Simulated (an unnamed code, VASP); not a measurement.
# MoSe2 in two plane-wave programs

Wanted: the spread between two codes on one cell, functional and k mesh. The cell comes out of the VASP series on this material, whose earlier steps may have relaxed, scaled or displaced it; both programs get it as it stands.

Method: plane waves, with VASP 6.6.1 beside it; relaxation of cell and atoms at PBE with D3(BJ) and zone-centre phonons at PBE with D3(BJ), in the unnamed code.

### 1. Set-up

The structure is hexagonal, space group P6_3/mmc (No. 194). The conventional cell has a = 3.275 Å, b = 3.275 Å, c = 12.697 Å, α = 90.00°, β = 90.00°, γ = 120.00°. Mo has 6 Se at 2.53 Å nearest. Nearest to Se lie 3 Mo at 2.53 Å. Farther neighbours and most contacts between anions are not listed.

### 2. VASP: relaxation of cell and atoms, PBE with D3(BJ)

The relaxed volume is the usual yardstick between codes: its relative difference is about their pressure difference at one cell divided by the bulk modulus.

Lines of VASP's logs that name or quote its potential files are left out.

Input file INCAR:

```
SYSTEM = MoSe2
PREC = Accurate
ENCUT = 400
EDIFF = 1E-06
NELM = 100
ISMEAR = 0
SIGMA = 0.05
LREAL = .FALSE.
ALGO = Normal
GGA = PE
IVDW = 12
NBANDS = 32
LASPH = .TRUE.
LORBIT = 11
LWAVE = .FALSE.
LCHARG = .FALSE.
KPAR = 4
IBRION = 2
NSW = 60
ISIF = 3
EDIFFG = -0.01
```

Input file POSCAR:

```
MoSe2
1.0
    3.2752663999      0.0000000000      0.0000000000
   -1.6376332000      2.8364639065      0.0000000000
    0.0000000000      0.0000000000     12.6966344002
Mo Se
2 4
Direct
    0.3333333333      0.6666666667      0.2500000000
    0.6666666667      0.3333333333      0.7500000000
    0.3333333333      0.6666666667      0.6180149227
    0.6666666667      0.3333333333      0.1180149227
    0.3333333333      0.6666666667      0.8819850773
    0.6666666667      0.3333333333      0.3819850773
```

Input file KPOINTS:

```
Automatic mesh
0
Gamma
8 8 2
0 0 0
```

PAW data sets: Mo_sv and Se (PBE family, release 64).

Started as:

```sh
> mpirun -np 4 vasp_std
```

Numbers of over 12 decimals in the logs are rounded to 6 here.

The log of the run:

```text
[banner, memory and clock lines left out]
running    4 mpi-ranks, on    1 nodes
 distrk:  each k-point on    1 cores,    4 groups
 distr:  one band on    1 cores,    1 groups

 POSCAR found type information on POSCAR MoSe
 POSCAR found :  2 types and       6 ions
 LDA part: xc-table for (Slater+PW92), standard interpolation
 POSCAR, INCAR and KPOINTS ok, starting setup
 FFT: planning ... GRIDC
 FFT: planning ... GRID_SOFT
 FFT: planning ... GRID
 WAVECAR not read
 entering main loop
       N       E                     dE             d eps       ncg     rms          rms(c)
DAV:   1     0.372775122028E+03    0.37278E+03   -0.25582E+04  1480   0.124E+03
DAV:   2    -0.222252745970E+02   -0.39500E+03   -0.38438E+03  1616   0.339E+02
DAV:   3    -0.413574825210E+02   -0.19132E+02   -0.18962E+02  1616   0.662E+01
DAV:   4    -0.417139816021E+02   -0.35650E+00   -0.35540E+00  1552   0.860E+00
DAV:   5    -0.417208703094E+02   -0.68887E-02   -0.68853E-02  1664   0.105E+00    0.252E+01
DAV:   6    -0.405193769043E+02    0.12015E+01   -0.13865E+01  1376   0.198E+01    0.757E+00
DAV:   7    -0.401648249734E+02    0.35455E+00   -0.90924E+00  1432   0.140E+01    0.669E+00
DAV:   8    -0.397910094984E+02    0.37382E+00   -0.14083E+00  1552   0.622E+00    0.176E+00
DAV:   9    -0.397958733645E+02   -0.48639E-02   -0.12922E-01  1584   0.177E+00    0.102E+00
DAV:  10    -0.397909570164E+02    0.49163E-02   -0.27769E-02  1592   0.984E-01    0.140E-01
DAV:  11    -0.397912060820E+02   -0.24907E-03   -0.11436E-03  1568   0.172E-01    0.587E-02
DAV:  12    -0.397911869459E+02    0.19136E-04   -0.27074E-04  1632   0.949E-02    0.172E-02
DAV:  13    -0.397912014050E+02   -0.14459E-04   -0.40093E-05  1480   0.329E-02    0.144E-02
DAV:  14    -0.397912017106E+02   -0.30555E-06   -0.93501E-06  1480   0.157E-02
   1 F= -.42677605E+02 E0= -.42677605E+02  d E =-.426776E+02
 curvature:   0.00 expect dE= 0.000E+00 dE for cont linesearch  0.000E+00
 trial: gam= 0.00000 g(F)=  0.164E-04 g(S)=  0.640E-05 ort = 0.000E+00 (trialstep = 0.100E+01)
 search vector abs. value=  0.228E-04
 reached required accuracy - stopping structural energy minimisation
```

OUTCAR, selected parts (step 2):

```text
ion  position               nearest neighbor table
   1  0.333  0.667  0.250-   4 2.53   6 2.53   4 2.53   6 2.53   4 2.53   6 2.53
   2  0.667  0.333  0.750-   3 2.53   5 2.53   3 2.53   5 2.53   3 2.53   5 2.53
   3  0.333  0.667  0.618-   2 2.53   2 2.53   2 2.53
   4  0.667  0.333  0.118-   1 2.53   1 2.53   1 2.53
   5  0.333  0.667  0.882-   2 2.53   2 2.53   2 2.53
   6  0.667  0.333  0.382-   1 2.53   1 2.53   1 2.53

  LATTYP: Found a hexagonal cell.
 ALAT       =     3.2752663999
 C/A-ratio  =     3.8765196018

 Subroutine GETGRP returns: Found 24 space group operations
 (whereof 12 operations were pure point group operations)

The static configuration has the point symmetry D_3d.
 The point group associated with its full space group is D_6h.

 Found     20 irreducible k-points:

   k-points           NKPTS =     20   k-points in BZ     NKDIM =     20   number of bands    NBANDS=     32

   dimension x,y,z NGX =    24 NGY =   24 NGZ =   84
   dimension x,y,z NGXF=    48 NGYF=   48 NGZF=  168

   ENCUT  =  400.0 eV  29.40 Ry    5.42 a.u.   5.34  5.34 20.70*2*pi/ulx,y,z

   NELECT =      52.0000    total number of electrons

 k-points in reciprocal lattice and weights: Automatic mesh
   0.00000000  0.00000000  0.00000000       0.008
   0.12500000 -0.00000000  0.00000000       0.047
   0.25000000 -0.00000000  0.00000000       0.047
   0.37500000  0.00000000  0.00000000       0.047
   0.50000000 -0.00000000  0.00000000       0.023
   0.12500000  0.12500000  0.00000000       0.047
   0.25000000  0.12500000  0.00000000       0.094
   0.37500000  0.12500000  0.00000000       0.094
   0.25000000  0.25000000  0.00000000       0.047
[...]
0.25000000  0.25000000  0.50000000       0.047
   0.37500000  0.25000000  0.50000000       0.047

 average (electrostatic) potential at core
       1 -75.1677       2 -75.1677       3 -51.7604       4 -51.7604       5 -51.7604
       6 -51.7604

 E-fermi :   6.9981

 k-point     1 :       0.0000    0.0000    0.0000
  band No.  band energies     occupation
    ...
     22       5.2984      2.00000
     23       5.2984      2.00000
     24       5.5702      2.00000
     25       6.1187      2.00000
     26       6.7815      2.00000
     27       9.2388      0.00000
     28       9.2388      0.00000
     29       9.3307      0.00000
     30       9.3307      0.00000
     31       9.3762      0.00000
    ...

 k-point     2 :       0.1250   -0.0000    0.0000
  band No.  band energies     occupation
    ...
     22       4.9694      2.00000
     23       5.2284      2.00000
     24       5.6183      2.00000
     25       6.1884      2.00000
     26       6.3779      2.00000
     27       8.7161      0.00000
     28       8.8327      0.00000
     29       9.0080      0.00000
     30       9.0355      0.00000
     31       9.0358      0.00000
    ...

 k-point     3 :       0.2500   -0.0000    0.0000
  band No.  band energies     occupation
    ...
     22       4.9667      2.00000
     23       5.0735      2.00000
     24       5.4226      2.00000
     25       5.4536      2.00000
     26       5.5696      2.00000
     27       7.9056      0.00000
     28       8.4900      0.00000
     29       8.7362      0.00000
     30       8.8083      0.00000
     31       8.8115      0.00000
    ...

 Edisp (eV)   -2.88640

  Total       0.01990     0.01990     0.00174    -0.00000    -0.00000     0.00000
  in kB       0.27037     0.27037     0.02366    -0.00000    -0.00000     0.00000
  external pressure =        0.19 kB  Pullay stress =        0.00 kB

  energy-cutoff  :      400.00
  volume of cell :      117.95
      direct lattice vectors                 reciprocal lattice vectors
     3.275266400  0.000000000  0.000000000     0.305318676  0.176275820  0.000000000
    -1.637633200  2.836463907  0.000000000     0.000000000  0.352551639  0.000000000
     0.000000000  0.000000000 12.696634400     0.000000000  0.000000000  0.078761030

 POSITION                                       TOTAL-FORCE (eV/Angst)
 -----------------------------------------------------------------------------------
     -0.00000      1.89098      3.17416        -0.000000      0.000000      0.000000
      1.63763      0.94549      9.52248         0.000000     -0.000000      0.000000
     -0.00000      1.89098      7.84671         0.000000      0.000000     -0.009221
      1.63763      0.94549      1.49839        -0.000000      0.000000     -0.009221
     -0.00000      1.89098     11.19824         0.000000     -0.000000      0.009221
      1.63763      0.94549      4.84992         0.000000     -0.000000      0.009221
 -----------------------------------------------------------------------------------
    total drift:                               -0.000000      0.000000     -0.000000

  FREE ENERGIE OF THE ION-ELECTRON SYSTEM (eV)
  ---------------------------------------------------
  free  energy   TOTEN  =       -42.6776048730 eV

  energy  without entropy=      -42.6776048730  energy(sigma->0) =      -42.67760487

 reached required accuracy - stopping structural energy minimisation

 total charge
# of ion       s       p       d       tot
------------------------------------------
    1        2.275   6.188   3.957  12.420
    2        2.275   6.188   3.957  12.420
    3        1.481   2.330   0.066   3.877
    4        1.481   2.330   0.066   3.877
    5        1.481   2.330   0.066   3.877
    6        1.481   2.330   0.066   3.877
--------------------------------------------------
tot         10.473  21.697   8.178  40.349

[... 3 further parts left out ...]
```

CONTCAR:

```
MoSe2
   1.00000000000000
     3.2752663999000000    0.0000000000000000    0.0000000000000000
    -1.6376332000000000    2.8364639065000001    0.0000000000000000
     0.0000000000000000    0.0000000000000000   12.6966344002000007
  Mo              Se
     2     4
Direct
     0.3333333332999970    0.6666666667000030    0.2500000000000000
     0.6666666667000030    0.3333333332999970    0.7500000000000000
     0.3333333332999970    0.6666666667000030    0.6180149226999987
     0.6666666667000030    0.3333333332999970    0.1180149226999987
     0.3333333332999970    0.6666666667000030    0.8819850773000013
     0.6666666667000030    0.3333333332999970    0.3819850773000013
```

This run has no spin polarisation, although Mo can carry a moment. The run keeps the 24 symmetry operations of its start, so it cannot find a distortion of lower symmetry.

### 3. The unnamed code: relaxation of cell and atoms, PBE with D3(BJ)

The unnamed code runs on its default PAW (the set named soft_2) files.

The same cell, functional, mesh and smearing now go to the unnamed code, which takes its cutoff from its data sets.

Input file input.yaml:

```yaml
crystal:
  lattice:
    - [3.2752663999, 0.0, 0.0]
    - [-1.6376332, 2.8364639065, 0.0]
    - [0.0, 0.0, 12.6966344002]
  atoms:
    - { symbol: Mo, position: [0.3333333333, 0.6666666667, 0.25] }
    - { symbol: Mo, position: [0.6666666667, 0.3333333333, 0.75] }
    - { symbol: Se, position: [0.3333333333, 0.6666666667, 0.6180149227] }
    - { symbol: Se, position: [0.6666666667, 0.3333333333, 0.1180149227] }
    - { symbol: Se, position: [0.3333333333, 0.6666666667, 0.8819850773] }
    - { symbol: Se, position: [0.6666666667, 0.3333333333, 0.3819850773] }
hamiltonian:
  xc: pbe
  pseudopotentials: { kind: paw }
  dispersion: d3bj
kpoints:
  mp_grid: { grid: [8, 8, 2] }
scf:
  occupations: { method: gaussian, width: 0.05 }
relax:
  f_tol: 0.01
  max_steps: 60
  cell: { stress_tol: 0.05 }
output:
  forces: true
  stress: true
```

Started as:

```sh
> dft run input.yaml --threads 4 --pin off --max-ram 9216MiB --backend cpu --events-out ev --progress --plain --runs-dir out
```

The log of the run:

```text
Engine: dft, aarch64-unknown-linux-gnu
Pseudopotentials: kind: paw
Pseudopotential: Mo, paw, valence charge 14, recommended cutoff 420 eV (normal), Mo.paw
Pseudopotential: Se, paw, valence charge 16, recommended cutoff 420 eV (normal), Se.paw
Functional definition: PBE
  parameter kappa = 0.804
  parameter beta = 0.066725
  exchange = pbe_x(kappa = kappa, mu = beta*pi^2/3)
  correlation = pbe_c(beta = beta)
Crystal: 6 atoms, lattice volume = 117.954 Å³
Basis set: ecut = 420 eV, 2347 PW (Γ), exchange–correlation on 48×48×180 points (8 copies of the dense FFT grid, shifted against one another)
Bands: 56, of which v1, the nominal top of the filled ones, is band 46 counted from 1 (45 counted from 0)
Symmetry: 24 space group operations
Space group: P63/mmc (ITA 194), of the structure as read, at distance tolerance 4.9e-5 Å
k-points: 20 of 128
Non-local potential: Mo, projectors of the file, l = 0: 3, l = 1: 2, l = 2: 2, l = 3: 1
Non-local potential: Se, projectors of the file, l = 0: 2, l = 1: 2, l = 2: 3, l = 3: 1
PAW form: soft (Blöchl's): semilocal exchange-correlation on the pseudo side does not see the compensation charge
PAW one-centre angular grid: Mo, 590 points (default); XC on 64 Gauss nodes
PAW one-centre angular grid: Se, 590 points (default); XC on 64 Gauss nodes
Initial density: superposition of atomic densities (neutral atoms: chi_scale 0, normalization atom), corrected by the library's trained network
Initial wavefunctions: pseudopotential atomic-orbital guess
Functional: x = pbe(κ = 0.804, μ = 0.219515), c = pbe(β = 0.066725)
SCF iter   1: F=—  HF=-31795.160642 eV  |F-HF|=—  |Δ(HF+E_count)|=         —  Δρ=5.16e-3  dr2=1.86e-2  ethr=1.77e-3  ⟨swp⟩=6.2  Hψ=3920  notcnv=0
preconditioner: auto → Resta (q_TF=auto, 2.618 Å⁻¹)  ε∞=6.6  [insulator: Δε(μ)=0.833 eV  Ē_g=8.654 eV  σ=0.050 eV  W_gap=1.00  n_scr=40 (ndim 8)  ℏωp=20.5 eV  f_vac=0.028  D(μ)=0.00/eV (n_scr^D=0)  ε∞_Penn≈6.6]
SCF iter   2: F=—  HF=-31795.168953 eV  |F-HF|=—  |Δ(HF+E_count)|=   8.31e-3  Δρ=2.93e-3  dr2=3.86e-3  ethr=2.02e-5  ⟨swp⟩=2.0  Hψ=1732  notcnv=0  defer=6
SCF iter   3: F=—  HF=-31795.171557 eV  |F-HF|=—  |Δ(HF+E_count)|=   2.60e-3  Δρ=1.59e-3  dr2=1.23e-3  ethr=4.20e-6  ⟨swp⟩=2.2  Hψ=1406  notcnv=0  defer=6
SCF iter   4: F=—  HF=-31795.172759 eV  |F-HF|=—  |Δ(HF+E_count)|=   1.20e-3  Δρ=1.15e-4  dr2=8.98e-6  ethr=1.34e-6  ⟨swp⟩=2.0  Hψ=1408  notcnv=0  defer=6
SCF iter   5: F=—  HF=-31795.172777 eV  |F-HF|=—  |Δ(HF+E_count)|=   1.79e-5  Δρ=5.34e-5  dr2=2.38e-6  ethr=9.76e-9  ⟨swp⟩=2.0  Hψ=1961  notcnv=0  defer=6
SCF iter   6: F=—  HF=-31795.172779 eV  |F-HF|=—  |Δ(HF+E_count)|=   2.15e-6  Δρ=1.33e-5  dr2=2.51e-7  ethr=2.59e-9  ⟨swp⟩=2.0  Hψ=1938  notcnv=0  defer=6
SCF iter   7: F=-31795.172780 eV  HF=-31795.172780 eV  |F-HF|=2.88e-8  |Δ(HF+E_count)|=   1.27e-7  Δρ=4.76e-6  dr2=3.15e-8  ethr=1.09e-10  ⟨swp⟩=4.0  Hψ=3703  notcnv=0
SCF 1 converged in 7 iterations: F = -31795.172780 eV  dr2 = 3.15e-8
  greatest PAW one-centre occupation: 1.000 electrons in one spin orbital (limit 2), on the Se atom at site 5 (counted from 0), in its partial waves of l = 2
relax step   1: F+E_penalty+E_count = -31795.17277957 eV  Δ(F+E_penalty+E_count) = +0.000e0 eV  max|allowed force component| = 2.955e-2 eV/Å  Δτ_max = 0.0000 Å  P = +0.040 GPa  Ω = 117.954 Å³  (7 SCF iters, dr2 threshold 1.00e-7 eV, accepted)
[...]
relax step   2: F+E_penalty+E_count = -31795.17055191 eV  Δ(F+E_penalty+E_count) = +2.228e-3 eV  max|allowed force component| = 8.820e-2 eV/Å  Δτ_max = 0.0196 Å  P = -0.083 GPa  Ω = 119.438 Å³  energy of the carried Pulay correction = -2.074e-4 eV  (7 SCF iters, dr2 threshold 5.46e-8 eV, rejected (line search))
[...]
relax step   3: F+E_penalty+E_count = -31795.17308215 eV  Δ(F+E_penalty+E_count) = -3.026e-4 eV  max|allowed force component| = 1.709e-3 eV/Å  Δτ_max = 0.0063 Å  P = +0.005 GPa  Ω = 118.406 Å³  energy of the carried Pulay correction = -6.345e-5 eV  (10 SCF iters, accepted)
[...]
relax step   4: F+E_penalty+E_count = -31795.17313648 eV  Δ(F+E_penalty+E_count) = -5.433e-5 eV  max|allowed force component| = 1.710e-3 eV/Å  Δτ_max = 0.0000 Å  P = +0.005 GPa  Ω = 118.406 Å³  stress off target by 2.22e-2 GPa  SCF on the basis re-selected at this cell (its energy is not comparable with the rows above)  (5 SCF iters)
basis re-selected at this cell: Δ(F+E_penalty+E_count) = -5.433e-5 eV, ΔP = -0.000 GPa vs the last step (what re-selecting the basis moved, of the pressure what is left beyond the Pulay correction that the steps carried, after the strain that the cell walked since its last selection, with what the two solves' SCF thresholds leave and, on support functions, any second-order correction that the steps lacked; it is no m [...]
SCF converged after 5 iterations
Free energy (F): -31795.173136 eV
Harris-Foulkes:  -31795.173136 eV  (|F-HF|=1.46e-11)
Internal energy: -31795.173136 eV  (E = F + TS)
E sigma→0 (E₀):  -31795.173136 eV
Fermi energy:    13.268165 eV
--- Per-component energies (eV) ---
  E_band       = -1592.589675
  E_kinetic    = 1360.828880
  E_local      = -11455.240575  (includes V_loc(G=0)·N_el)
  E_nonlocal   = -2095.729604
  E_hartree    = 5432.602986
  E_xc         = -786.644898
  E_vxc        = -854.665144  (∫ρ·V_xc dr)
  E_paw        = -14048.310148  (= ΣΔE_a)
  E_vpaw       = 587.013044  (= ΣTr[D̂ρ^β])
  E_aug_tail   = -0.002280  (compensation charges beyond the density's cutoff)
  E_ewald      = -10199.801627
  E_disp       = -2.875871  (pairwise vdW)
  E_smearing   = -0.000000  (= −TS)
  E_closure    = -0.000000  (closes the sum)
  Σ components = -31795.173136   (vs F -31795.173136, Δ=0.00e0)
--- Forces (eV/Å), atoms counted from 1 ---
  atom   1  Mo    -0.00000000    -0.00000000     0.00000000
  atom   2  Mo     0.00000000     0.00000000    -0.00000000
  atom   3  Se    -0.00000000    -0.00000000    -0.00171016
  atom   4  Se     0.00000000     0.00000000    -0.00171016
  atom   5  Se    -0.00000000     0.00000000     0.00171016
  atom   6  Se     0.00000000     0.00000000     0.00171016
  max |Σ_I F_I| component: 1.73e-18 eV/Å
--- Stress (GPa, compression-positive) ---
       -0.004333       0.000000      -0.000000
        0.000000      -0.004333       0.000000
       -0.000000       0.000000       0.022182
  P = ⅓ Tr σ = 0.0045 GPa (0.045 kbar)
--- Relaxed structure (3 steps of the walk, 2 accepted, 1 SCFs on fresh bases) ---
  F+E_penalty+E_count = -31795.17313648 eV   max|allowed force component| = 1.710e-3 eV/Å   (the final SCF, on the basis selected at the relaxed cell)
  cell:  # Å, volume = 118.4060 Å³
    - [3.277295, 2.888537455358426e-11, 0.0]
    - [-1.638647, 2.838221, 0.0]
    - [0.0, 0.0, 12.729523]
  atoms:
    - { symbol: Mo, position: [0.333333, 0.666667, 0.25] }
    - { symbol: Mo, position: [0.666667, 0.333333, 0.750000] }
    - { symbol: Se, position: [0.333333, 0.666667, 0.618509] }
    - { symbol: Se, position: [0.666667, 0.333333, 0.118509] }
    - { symbol: Se, position: [0.333333, 0.666667, 0.881491] }
    - { symbol: Se, position: [0.666667, 0.333333, 0.381491] }
```

It took 7.8 s on 4 threads of Arm Neoverse V1, shared host; peak memory 0.53 GiB; 29 s of CPU time.

### 4. Side by side

Known differences besides the PAW data sets themselves: both relaxations stop at a tolerance, which leaves soft axes loose, and VASP keeps its plane-wave basis; the data sets hold 92 valence electrons in the unnamed code (default PAW (the set named soft_2) files) and 52 in VASP; the cutoff is 420 eV in the unnamed code and 400 eV in VASP; the unnamed code adds a Pulay correction to the stress that steers its cell, VASP none. Total energies have different zeros and are not compared.

Compared:

| quantity | unnamed code | VASP | difference |
| --- | --- | --- | --- |
| volume (Å³) | 118.41 | 117.95 | +0.38 % |
| edge a after relaxation, in the typed setting (Å) | 3.277 | 3.275 | +0.06 % |
| edge c after relaxation, in the typed setting (Å) | 12.729 | 12.697 | +0.26 % |

The walks stopped with 0.00 GPa left in the unnamed code and 0.02 GPa in VASP; each walk ends within a tolerance, so the volume difference is uncertain by about these residues over the bulk modulus, most in soft cells.

(Continued in part 2 of 2.)

[Lines on the potential files, build, host, timing and source positions are cut from VASP's logs without a mark.]

[Logs are printed without paths, hosts, clocks, repeated set-up lines and the standing remarks that a program may print on its own settings, such as how far it seeks lower states.]

[Hosts, paths, dates, database ids (printed as entryN), source tags and the programs' standing remarks are cut or masked in the printed files.]
